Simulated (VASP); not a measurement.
# Zr2Zn (I4/mmm) in VASP: single point with r2SCAN

Aim: the single point of Zr2Zn with r2SCAN.

Everything below comes from runs of VASP 6.6.1. Logs are shortened: lines on timing, memory, paths and dates and some standing lists are left out, and cuts for length are marked.

**1. The cell of the first run**

The structure is tetragonal, space group I4/mmm (No. 139). Conventional cell: a = 3.287 Å, b = 3.287 Å, c = 11.340 Å, α = 90.00°, β = 90.00°, γ = 90.00°. Zr (site symmetry 4mm) has 5 Zn at 2.92 to 3.90 Å and 9 Zr at 3.15 to 3.54 Å within 3.9 Å. Zn (site symmetry 4/mmm) has 10 Zr at 2.92 to 3.90 Å and 4 Zn at 3.29 Å within 3.9 Å.

**2. Single point, r2SCAN**

File POSCAR:

```
Zr2Zn
1.0
   -1.6436500000      1.6436500000      5.6697540000
    1.6436500000     -1.6436500000      5.6697540000
    1.6436500000      1.6436500000     -5.6697540000
Zr Zn
2 1
Direct
    0.6561380000      0.6561380000      0.0000000000
    0.3438620000      0.3438620000      0.0000000000
    0.0000000000      0.0000000000      0.0000000000
```

File INCAR.step1:

```
  PREC = Accurate
  ENCUT = 520
  ISMEAR = 1
  SIGMA = 0.1
  LREAL = False
  LASPH = True
  NELM = 80
  NBANDS = 25
  GGA = PE
  ALGO = Normal
  EDIFF = 1E-4
  LWAVE = True
  LCHARG = False
```

File INCAR.step2:

```
  PREC = Accurate
  ENCUT = 520
  EDIFF = 1E-6
  ISMEAR = 1
  SIGMA = 0.1
  LREAL = False
  LASPH = True
  NELM = 80
  ALGO = Normal
  ISIF = 2
  LWAVE = False
  LCHARG = True
  METAGGA = R2SCAN
  LMIXTAU = True
  LELF = True
  LVHAR = True
  NBANDS = 25
  ISTART = 1
```

File KPOINTS:

```
regular mesh
0
Gamma
  12 12 12
```

Potentials or basis: VASP PAW PBE potentials, release 64 (Zr_sv, Zn).

On the command line:

```
$ cat potpaw_PBE.64/Zr_sv/POTCAR potpaw_PBE.64/Zn/POTCAR > POTCAR
$ cp INCAR.step1 INCAR
$ mpirun -np 1 vasp_std > vasp.out
$ cp INCAR.step2 INCAR
$ mpirun -np 1 vasp_std > vasp.out
```

OUTCAR:

```text
PREC = Accurate
   ENCUT = 520
   EDIFF = 1E-6
   ISMEAR = 1
   LREAL = False
   LASPH = True
   NELM = 80
   ISIF = 2
   METAGGA = R2SCAN
   ISTART = 1

 ion  position               nearest neighbor table
   1  0.656  0.656  0.000-   3 2.92   3 2.92   3 2.92   3 2.92   2 3.15   2 3.15   2 3.15   2 3.15
                             2 3.54
   2  0.344  0.344  0.000-   3 2.92   3 2.92   3 2.92   3 2.92   1 3.15   1 3.15   1 3.15   1 3.15
                             1 3.54
   3  0.000  0.000  0.000-   1 2.92   1 2.92   1 2.92   2 2.92   1 2.92   2 2.92   2 2.92   2 2.92

  LATTYP: Found a body centered tetragonal cell.
 ALAT       =     3.2873000000
 C/A-ratio  =     3.4494898549

  Lattice vectors:

 A1 = (  -1.6436500000,   1.6436500000,   5.6697540000)
 A2 = (   1.6436500000,  -1.6436500000,   5.6697540000)
 A3 = (   1.6436500000,   1.6436500000,  -5.6697540000)

Analysis of symmetry for initial positions (statically):
=====================================================================
 Subroutine PRICEL returns:
 Original cell was already a primitive cell.

 Routine SETGRP: Setting up the symmetry group for a
 body centered tetragonal supercell.

 Subroutine GETGRP returns: Found 16 space group operations
 (whereof 16 operations were pure point group operations)
 out of a pool of 16 trial point group operations.

The static configuration has the point symmetry D_4h.

Analysis of symmetry for dynamics (positions and initial velocities):
=====================================================================
 Subroutine PRICEL returns:
 Original cell was already a primitive cell.

 Routine SETGRP: Setting up the symmetry group for a
 body centered tetragonal supercell.

 Subroutine GETGRP returns: Found 16 space group operations
 (whereof 16 operations were pure point group operations)
 out of a pool of 16 trial point group operations.

The dynamic configuration has the point symmetry D_4h.

 Subroutine INISYM returns: Found 16 space group operations
 (whereof 16 operations are pure point group operations),
 and found     1 'primitive' translations

----------------------------------------------------------------------------------------

                                     Primitive cell

  volume of cell :      61.2693

  direct lattice vectors                    reciprocal lattice vectors
    -1.643650000  1.643650000  5.669754000     0.000000000  0.304201016  0.088187248
     1.643650000 -1.643650000  5.669754000     0.304201016  0.000000000  0.088187248
     1.643650000  1.643650000 -5.669754000     0.304201016  0.304201016  0.000000000

  length of vectors
     6.127746818  6.127746818  6.127746818     0.316725826  0.316725826  0.430205203

  position of ions in fractional coordinates (direct lattice)
     0.656138000  0.656138000  0.000000000
     0.343862000  0.343862000  0.000000000
     0.000000000  0.000000000  0.000000000

  ion indices of the primitive-cell ions
   primitive index   ion index
                 1           1
                 2           2
                 3           3

----------------------------------------------------------------------------------------

 KPOINTS: regular mesh

Automatic generation of k-mesh.
 Grid dimensions read from file:
 generate k-points for:   12   12   12

 Generating k-lattice:

  Cartesian coordinates                     Fractional coordinates (reciprocal lattice)
     0.000000000  0.025350085  0.007348937     0.083333333  0.000000000 -0.000000000
     0.025350085  0.000000000  0.007348937     0.000000000  0.083333333 -0.000000000
     0.025350085  0.025350085  0.000000000     0.000000000  0.000000000  0.083333333

  Length of vectors
     0.026393819  0.026393819  0.035850434

  Shift w.r.t. Gamma in fractional coordinates (k-lattice)
     0.000000000  0.000000000  0.000000000

 Subroutine IBZKPT returns following result:
 ===========================================

 Found    163 irreducible k-points:

 Following reciprocal coordinates:
            Coordinates               Weight
  0.000000  0.000000  0.000000      1.000000
  0.083333 -0.000000  0.000000      8.000000
  0.166667  0.000000  0.000000      8.000000
  0.250000 -0.000000  0.000000      8.000000
  0.333333 -0.000000  0.000000      8.000000
  0.416667  0.000000  0.000000      8.000000
[... 16 lines left out ...]
  0.500000  0.166667  0.000000     16.000000
 -0.416667  0.166667 -0.000000     16.000000
 [... further k-points ...]
   k-points           NKPTS =    163   k-points in BZ     NKDIM =    163   number of bands    NBANDS=     25
   number of dos      NEDOS =    301   number of ions     NIONS =      3
   total plane-waves  NPLWV = 110592
   dimension x,y,z NGX =    48 NGY =   48 NGZ =   48
   dimension x,y,z NGXF=    96 NGYF=   96 NGZF=   96
   ions per type =               2   1
   NGX,Y,Z   is equivalent  to a cutoff of  13.02, 13.02, 13.02 a.u.
   NGXF,Y,Z  is equivalent  to a cutoff of  26.04, 26.04, 26.04 a.u.
 SYSTEM =  unknown system
   PREC   = accura    normal or accurate (medium, high low for compatibility)
   ISTART =      1    job   : 0-new  1-cont  2-samecut
   ICHARG =      0    charge: 1-file 2-atom 10-const
   ISPIN  =      1    spin polarized calculation?
   LNONCOLLINEAR =      F non collinear calculations
   LSORBIT =      F    spin-orbit coupling
   LASPH  =      T    aspherical Exc in radial PAW
   ENCUT  =  520.0 eV  38.22 Ry    6.18 a.u.  11.39 11.39 11.39*2*pi/ulx,y,z
   NELM   =     80;   NELMIN=  2; NELMDL=  0     # of ELM steps
   EDIFF  = 0.1E-05   stopping-criterion for ELM
   LREAL  =      F    real-space projection
   EDIFFG = 0.1E-04   stopping-criterion for IOM
   NSW    =      0    number of steps for IOM
   IBRION =     -1    ionic relax: 0-MD 1-quasi-New 2-CG
   NFREE  =      0    steps in history (QN), initial steepest desc. (CG)
   ISIF   =      2    stress and relaxation
   ISYM   =      2    0-nonsym 1-usesym 2-fastsym
   POTIM  = 0.5000    time-step for ionic-motion
   TEBEG  =    0.0;   TEEND  =   0.0 temperature during run
   PSTRESS=    0.0 pullay stress
   NELECT =      36.0000    total number of electrons
   NUPDOWN=      -1.0000    fix difference up-down
   EMIN   =  10.00;   EMAX   =-10.00  energy-range for DOS
   EFERMI =   0.00;   METHOD = LEGACY
   ISMEAR =     1;   SIGMA  =   0.10  broadening in eV -4-tet -1-fermi 0-gaus
   EFERMI_NEDOS =   21; number of points for ismear=-14 and -15
   IALGO  =     38    algorithm
   IMIX   =      4    mixing-type and parameters
     AMIX     =   0.40;   BMIX     =  1.00
     AMIX_MAG =   1.60;   BMIX_MAG =  1.00
  volume/ion in A,a.u.               =      20.42       137.82
  Fermi-wavevector in a.u.,A,eV,Ry     =   1.371181  2.591156 25.580811  1.880137
  Thomas-Fermi vector in A             =   2.496901
   LORBIT       =      0    0 simple, 1 ext, 2 COOP (PROOUT), +10 PAW based schemes
   METAGGA = R2SCAN    functional components
   LHFCALC =     F    Hartree Fock is set to
   AEXX    =    0.0000 exact exchange contribution
   IVDW    =     0    specifies the selected vdW correction
   LEPSILON=     F    determine dielectric tensor
   LRPA    =     F    only Hartree local field effects (RPA)
 non-spin polarized calculation
 Methfessel and Paxton  Order N= 1 SIGMA  =   0.10
  energy-cutoff  :      520.00
  volume of cell :       61.27
 maximum number of plane-waves:      1676
 NGX is ok and might be reduce to    48
   NGX = 23   NGY = 23   NGZ = 23

 number of electron      36.0000004 magnetization

 Free energy of the ion-electron system (eV)
  ---------------------------------------------------
  ext. energy  EPLUGINS =         0.00000000
  ---------------------------------------------------
  free energy    TOTEN  =       -55.01873359 eV

  energy without entropy =      -55.01892126  energy(sigma->0) =      -55.01879615

 E-fermi :   7.4608     XC(G=0): -12.1818

 val. band max:        7.4603804947   @ k =   0.2500  -0.0000   0.0000
 cond. band min:       7.4659962753   @ k =  -0.0833   0.2500   0.0833
 fundamental gap:      0.0056157806
 Fermi energy:         7.4607531242

 k-point     1 :       0.0000    0.0000    0.0000
  band No.  band energies     occupation
      1     -43.1604      2.00000
      2     -43.0335      2.00000
      3     -20.7529      2.00000
      4     -20.3265      2.00000
      5     -20.3265      2.00000
      6     -20.1592      2.00000
[... 17 lines left out ...]
     24      10.9224      0.00000
     25      11.0103      0.00000

 k-point     2 :       0.0833   -0.0000    0.0000
  band No.  band energies     occupation
      1     -43.1558      2.00000
      2     -43.0331      2.00000
      3     -20.7455      2.00000
      4     -20.3708      2.00000
      5     -20.3202      2.00000
      6     -20.1476      2.00000
[... 17 lines left out ...]
     24      11.0688      0.00000
     25      11.3085      0.00000

 k-point     3 :       0.1667    0.0000    0.0000
  band No.  band energies     occupation
      1     -43.1427      2.00000
      2     -43.0325      2.00000
      3     -20.7288      2.00000
      4     -20.4710      2.00000
      5     -20.3023      2.00000
      6     -20.2112      2.00000
[... 17 lines left out ...]
     24      11.3082      0.00000
     25      11.7338      0.00000

 k-point     4 :       0.2500   -0.0000    0.0000
  band No.  band energies     occupation
      1     -43.1233      2.00000
      2     -43.0332      2.00000
      3     -20.7198      2.00000
      4     -20.5885      2.00000
      5     -20.2909      2.00000
      6     -20.2753      2.00000
[... 17 lines left out ...]
     24      11.5282      0.00000
     25      11.7158      0.00000
[... 477 lines left out ...]
 k-point    22 :       0.4167    0.1667    0.0000
  band No.  band energies     occupation
      1     -43.0658      2.00000
      2     -43.0398      2.00000
      3     -20.7535      2.00000
      4     -20.7377      2.00000
      5     -20.3655      2.00000
      6     -20.3028      2.00000
[... 17 lines left out ...]
     24      12.0019      0.00000
     25      12.5567      0.00000

 k-point    23 :       0.5000    0.1667    0.0000
  band No.  band energies     occupation
      1     -43.0540      2.00000
      2     -43.0465      2.00000
      3     -20.7787      2.00000
      4     -20.7588      2.00000
      5     -20.3520      2.00000
      6     -20.2939      2.00000
[... 17 lines left out ...]
     24      12.1406      0.00000
     25      12.8749      0.00000

 k-point    24 :      -0.4167    0.1667   -0.0000
  band No.  band energies     occupation
      1     -43.0691      2.00000
      2     -43.0364      2.00000
      3     -20.7611      2.00000
      4     -20.7329      2.00000
      5     -20.3611      2.00000
      6     -20.3234      2.00000
[... 17 lines left out ...]
     24      11.8428      0.00000
     25      12.9855      0.00000

 [... further k-points ...]

------------------------ aborting loop because EDIFF is reached ----------------------------------------

  FORCE on cell =-STRESS in cart. coord.  units (eV):
  Direction    XX          YY          ZZ          XY          YZ          ZX
  --------------------------------------------------------------------------------------
  -------------------------------------------------------------------------------------
  Total        0.0105643      0.0105643     -0.0338885      0.0000000      0.0000000     -0.0000000
  in kB        0.2762551      0.2762551     -0.8861772      0.0000000      0.0000000     -0.0000000
  external PRESSURE =      -0.1112223 kB  Pullay stress =       0.0000000 kB

 VOLUME and BASIS-vectors are now :
 -----------------------------------------------------------------------------
  energy-cutoff  :      520.00
  volume of cell :       61.27
      direct lattice vectors                 reciprocal lattice vectors
    -1.643650000  1.643650000  5.669754000     0.000000000  0.304201016  0.088187248
     1.643650000 -1.643650000  5.669754000     0.304201016  0.000000000  0.088187248
     1.643650000  1.643650000 -5.669754000     0.304201016  0.304201016  0.000000000

 POSITION                                       TOTAL-FORCE (eV/Angst)
 -----------------------------------------------------------------------------------
      0.00000      0.00000      7.44028         0.000000      0.000000      0.012922
      0.00000      0.00000      3.89923         0.000000      0.000000     -0.012922
      0.00000      0.00000      0.00000        -0.000000     -0.000000      0.000000
 -----------------------------------------------------------------------------------
    total drift:                                0.000000      0.000000     -0.000000

  FREE ENERGIE OF THE ION-ELECTRON SYSTEM (eV)
  ---------------------------------------------------
  free  energy   TOTEN  =       -55.0187335949 eV

  energy  without entropy=      -55.0189212614  energy(sigma->0) =      -55.01879615
```

Wall time 34 min (1 thread of Intel Xeon Platinum 8259CL at 2.50GHz (Skylake/Cascade Lake), shared host); peak memory 0.51 GiB.

Results:

```yaml
Free_energy: -55.0187 eV
Pressure: 0.0 GPa
Largest_force: 0.013 eV/Å
Band_gap_on_the_k_mesh: zero (bands 18 and 19 overlap by 0.90 eV)
```

Forces in eV/Å, atoms in the order of the input:
```
Zr   0.000  0.000  0.013
Zr   0.000  0.000 -0.013
Zn   0.000  0.000  0.000
```

Caveat: the PAW data sets were made with another functional, which shifts forces and pressure a little.
